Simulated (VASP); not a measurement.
# NaF (NaF (Fm-3m)) (Fm-3m) in VASP: notebook

The runs below take NaF (NaF (Fm-3m)) through single point, relaxation of cell and atoms, with LDA.

Program: VASP 6.6.1. These are calculated values, not measurements. Logs are shortened: lines on timing, memory, paths and dates and some standing lists are left out, and cuts for length are marked.

## Step 1: The structure

Symmetry: Fm-3m, No. 225, cubic system. Conventional cell: a = 4.503 Å, b = 4.503 Å, c = 4.503 Å, α = 90.00°, β = 90.00°, γ = 90.00°. Na (site symmetry m-3m) is surrounded by 6 F at 2.25 Å. F (site symmetry m-3m) has 6 Na at 2.25 Å as nearest neighbours.

## Step 2: Single point, LDA

File INCAR:

```
ALGO     = Normal         # electronic algorithm
EDIFF    = 1E-6           # SCF threshold, eV
ENCUT    = 520            # plane-wave cutoff, eV
ISIF     = 2              # what is computed and relaxed
ISMEAR   = 0              # smearing method
LASPH    = True           # aspherical terms in the spheres
LCHARG   = False          # write CHGCAR
LREAL    = False          # projectors in reciprocal space
LWAVE    = False          # write WAVECAR
NBANDS   = 14             # bands
NELM     = 60             # most SCF steps
PREC     = Accurate       # precision mode
SIGMA    = 0.01           # smearing width, eV
```

File KPOINTS:

```
k-points
0
Gamma
  10 10 10
```

File POSCAR:

```
NaF
1.0
    0.0000000000      2.2517004807      2.2517004807
    2.2517004807      0.0000000000      2.2517004807
    2.2517004807      2.2517004807      0.0000000000
Na F
1 1
Direct
    0.0000000000      0.0000000000      0.0000000000
    0.5000000000      0.5000000000      0.5000000000
```

Potentials or basis: VASP PAW LDA potentials, release 64 (Na_pv, F).

Run with:

```
$ cat potpaw_LDA.64/Na_pv/POTCAR potpaw_LDA.64/F/POTCAR > POTCAR
$ mpirun -np 1 vasp_std > vasp.out
```

OUTCAR:

```text
EDIFF = 1E-6
   ENCUT = 520
   ISIF = 2
   ISMEAR = 0
   LASPH = True
   LREAL = False
   NELM = 60
   PREC = Accurate

 ion  position               nearest neighbor table
   1  0.000  0.000  0.000-   2 2.25   2 2.25   2 2.25   2 2.25   2 2.25   2 2.25
   2  0.500  0.500  0.500-   1 2.25   1 2.25   1 2.25   1 2.25   1 2.25   1 2.25

  LATTYP: Found a face centered cubic cell.
 ALAT       =     4.5034009614

  Lattice vectors:

 A1 = (   0.0000000000,   2.2517004807,   2.2517004807)
 A2 = (   2.2517004807,   0.0000000000,   2.2517004807)
 A3 = (   2.2517004807,   2.2517004807,   0.0000000000)

Analysis of symmetry for initial positions (statically):
=====================================================================
 Subroutine PRICEL returns:
 Original cell was already a primitive cell.

 Routine SETGRP: Setting up the symmetry group for a
 face centered cubic supercell.

 Subroutine GETGRP returns: Found 48 space group operations
 (whereof 48 operations were pure point group operations)
 out of a pool of 48 trial point group operations.

The static configuration has the point symmetry O_h .

Analysis of symmetry for dynamics (positions and initial velocities):
=====================================================================
 Subroutine PRICEL returns:
 Original cell was already a primitive cell.

 Routine SETGRP: Setting up the symmetry group for a
 face centered cubic supercell.

 Subroutine GETGRP returns: Found 48 space group operations
 (whereof 48 operations were pure point group operations)
 out of a pool of 48 trial point group operations.

The dynamic configuration has the point symmetry O_h .

 Subroutine INISYM returns: Found 48 space group operations
 (whereof 48 operations are pure point group operations),
 and found     1 'primitive' translations

----------------------------------------------------------------------------------------

                                     Primitive cell

  volume of cell :      22.8329

  direct lattice vectors                    reciprocal lattice vectors
     0.000000000  2.251700481  2.251700481    -0.222054400  0.222054400  0.222054400
     2.251700481  0.000000000  2.251700481     0.222054400 -0.222054400  0.222054400
     2.251700481  2.251700481  0.000000000     0.222054400  0.222054400 -0.222054400

  length of vectors
     3.184385358  3.184385358  3.184385358     0.384609503  0.384609503  0.384609503

  position of ions in fractional coordinates (direct lattice)
     0.000000000  0.000000000  0.000000000
     0.500000000  0.500000000  0.500000000

[... 83 lines left out ...]
   ISYM   =      2    0-nonsym 1-usesym 2-fastsym
   POTIM  = 0.5000    time-step for ionic-motion
   TEBEG  =    0.0;   TEEND  =   0.0 temperature during run
   PSTRESS=    0.0 pullay stress
   NELECT =      14.0000    total number of electrons
   NUPDOWN=      -1.0000    fix difference up-down
   EMIN   =  10.00;   EMAX   =-10.00  energy-range for DOS
   EFERMI =   0.00;   METHOD = LEGACY
   ISMEAR =     0;   SIGMA  =   0.01  broadening in eV -4-tet -1-fermi 0-gaus
   EFERMI_NEDOS =   21; number of points for ismear=-14 and -15
   IALGO  =     38    algorithm
   IMIX   =      4    mixing-type and parameters
     AMIX     =   0.40;   BMIX     =  1.00
     AMIX_MAG =   1.60;   BMIX_MAG =  1.00
  volume/ion in A,a.u.               =      11.42        77.04
  Fermi-wavevector in a.u.,A,eV,Ry     =   1.390796  2.628224 26.317948  1.934315
  Thomas-Fermi vector in A             =   2.514697
   LORBIT       =      0    0 simple, 1 ext, 2 COOP (PROOUT), +10 PAW based schemes
   GGA     = CA    functional components
   LHFCALC =     F    Hartree Fock is set to
   AEXX    =    0.0000 exact exchange contribution
   IVDW    =     0    specifies the selected vdW correction
   LEPSILON=     F    determine dielectric tensor
   LRPA    =     F    only Hartree local field effects (RPA)
 non-spin polarized calculation
 Gauss-broadening in eV      SIGMA  =   0.01
  energy-cutoff  :      520.00
  volume of cell :       22.83
 maximum number of plane-waves:       636
   NGX = 11   NGY = 11   NGZ = 11

 number of electron      14.0000021 magnetization

 Free energy of the ion-electron system (eV)
  ---------------------------------------------------
  ext. energy  EPLUGINS =         0.00000000
  ---------------------------------------------------
  free energy    TOTEN  =        -9.33260557 eV

  energy without entropy =       -9.33260557  energy(sigma->0) =       -9.33260557

 E-fermi :  -2.0354     XC(G=0): -10.3818

 val. band max:       -2.1136806246   @ k =   0.0000   0.0000   0.0000
 cond. band min:       4.3192223884   @ k =   0.0000   0.0000   0.0000
 fundamental gap:      6.4329030130
 Fermi energy:        -2.0354314245

 k-point     1 :       0.0000    0.0000    0.0000
  band No.  band energies     occupation
      1     -21.0355      2.00000
      2     -20.6360      2.00000
      3     -20.6360      2.00000
      4     -20.6360      2.00000
      5      -2.1137      2.00000
      6      -2.1137      2.00000
      7      -2.1137      2.00000
      8       4.3192      0.00000
      9      17.0121      0.00000
     10      17.0121      0.00000
     11      17.0121      0.00000
     12      20.0079      0.00000
     13      22.3354      0.00000
     14      22.3354      0.00000
[... 377 lines left out ...]
      1     -21.3078      2.00000
      2     -20.7043      2.00000
      3     -20.6927      2.00000
      4     -20.2013      2.00000
      5      -3.4820      2.00000
      6      -2.5572      2.00000
      7      -2.4908      2.00000
      8       8.7798      0.00000
      9      11.6199      0.00000
     10      15.1077      0.00000
     11      18.0730      0.00000
     12      18.1183      0.00000
     13      24.3858      0.00000
     14      25.1616      0.00000

 [... further k-points ...]
[... 5 lines left out ...]
  --------------------------------------------------------------------------------------
  -------------------------------------------------------------------------------------
  Total       -0.0079978     -0.0079978     -0.0079978      0.0000000     -0.0000000     -0.0000000
  in kB       -0.5612024     -0.5612024     -0.5612024      0.0000000     -0.0000000     -0.0000000
  external PRESSURE =      -0.5612024 kB  Pullay stress =       0.0000000 kB

 VOLUME and BASIS-vectors are now :
 -----------------------------------------------------------------------------
  energy-cutoff  :      520.00
  volume of cell :       22.83
      direct lattice vectors                 reciprocal lattice vectors
     0.000000000  2.251700481  2.251700481    -0.222054400  0.222054400  0.222054400
     2.251700481  0.000000000  2.251700481     0.222054400 -0.222054400  0.222054400
     2.251700481  2.251700481  0.000000000     0.222054400  0.222054400 -0.222054400

 POSITION                                       TOTAL-FORCE (eV/Angst)
 -----------------------------------------------------------------------------------
      0.00000      0.00000      0.00000         0.000000     -0.000000     -0.000000
      2.25170      2.25170      2.25170        -0.000000      0.000000      0.000000
 -----------------------------------------------------------------------------------
    total drift:                                0.000000     -0.000000      0.000000

  FREE ENERGIE OF THE ION-ELECTRON SYSTEM (eV)
  ---------------------------------------------------
  free  energy   TOTEN  =        -9.3326055741 eV

  energy  without entropy=       -9.3326055741  energy(sigma->0) =       -9.33260557
```

It took 6.4 s on 1 thread of AMD EPYC 9R45 (Zen 5), shared host; peak memory 0.1 GiB.

Results:

* Free energy: -9.3326 eV
* Pressure: -0.1 GPa
* Band gap on the k mesh: 6.43 eV, direct

A k mesh can miss the band edges. Expect the measured gap to be larger: semilocal functionals such as LDA lack the derivative discontinuity.

## Step 3: Relaxation of cell and atoms, LDA

This run uses another cell than the first one, of 12.28 Å³/atom, 1.076 times its volume.

File INCAR:

```
PREC = Accurate
ENCUT = 600
EDIFF = 1E-6
ISMEAR = 0
SIGMA = 0.01
LREAL = False
LASPH = True
NELM = 60
ALGO = Normal
ISIF = 3
LWAVE = False
LCHARG = False
GGA = CA
IBRION = 2
NSW = 80
EDIFFG = -0.005
```

File KPOINTS:

```
regular mesh
0
Gamma
  10 10 10
```

File POSCAR:

```
NaF
1.0
    0.0000000000      2.3070000000      2.3070000000
    2.3070000000      0.0000000000      2.3070000000
    2.3070000000      2.3070000000      0.0000000000
Na F
1 1
Direct
    0.0000000000      0.0000000000      0.0000000000
    0.5000000000      0.5000000000      0.5000000000
```

Potentials or basis: VASP PAW LDA potentials, release 64 (Na_pv, F).

Run with:

```
$ cat potpaw_LDA.64/Na_pv/POTCAR potpaw_LDA.64/F/POTCAR > POTCAR
$ mpirun -np 1 vasp_std > vasp.out
```

Run time: 22 s. Hardware: 1 thread of AMD EPYC 9R45 (Zen 5), shared host; peak memory 0.11 GiB.

The run converged. Its results:

- Free energy: -9.3392 eV
- Relaxed volume: 11.37 Å³/atom
- Relaxed cell: a = 3.180 Å, b = 3.180 Å, c = 3.180 Å, α = 60.00°, β = 60.00°, γ = 60.00°
- Space group after relaxing (to 0.05 Å): Fm-3m (No. 225)
- Energy gained by relaxing: 12.1 meV/atom
- Ionic steps: 4
- Pressure after relaxing: 0.0 GPa
- Band gap on the k mesh: 6.46 eV, direct

The path:
```tsv
step	energy change (eV)	largest force (eV/Å)	pressure (GPa)	volume (Å³)
1	0.0000	0.0000	-4.00	24.56
2	-0.0198	0.0000	-1.89	23.48
3	-0.0242	0.0000	0.16	22.67
4	-0.0243	0.0000	-0.02	22.73
```

Final structure:
```
Na F
1.0
     0.00000    2.24840    2.24840
     2.24840    0.00000    2.24840
     2.24840    2.24840    0.00000
Na F
1 1
Direct
  0.00000 0.00000 0.00000
  0.50000 0.50000 0.50000
```

Levels at points of the mesh, in eV from the valence-band top:
| k point | band 3 | band 4 | band 5 | band 6 | band 7 | band 8 | band 9 | band 10 | band 11 |
| --- | --- | --- | --- | --- | --- | --- | --- | --- | --- |
| (0.00, 0.00, 0.00) | -18.51 | -18.51 | 0.00 | 0.00 | 0.00 | 6.46 | 19.16 | 19.16 | 19.16 |
| (0.50, 0.00, 0.00) | -18.52 | -17.59 | -1.87 | -0.32 | -0.32 | 10.94 | 12.87 | 20.65 | 20.65 |
| (0.50, 0.50, 0.00) | -18.58 | -18.58 | -1.47 | -0.46 | -0.46 | 13.12 | 13.50 | 14.15 | 20.51 |

A k mesh can miss the band edges. Zero-point motion and thermal expansion aren't in these numbers.
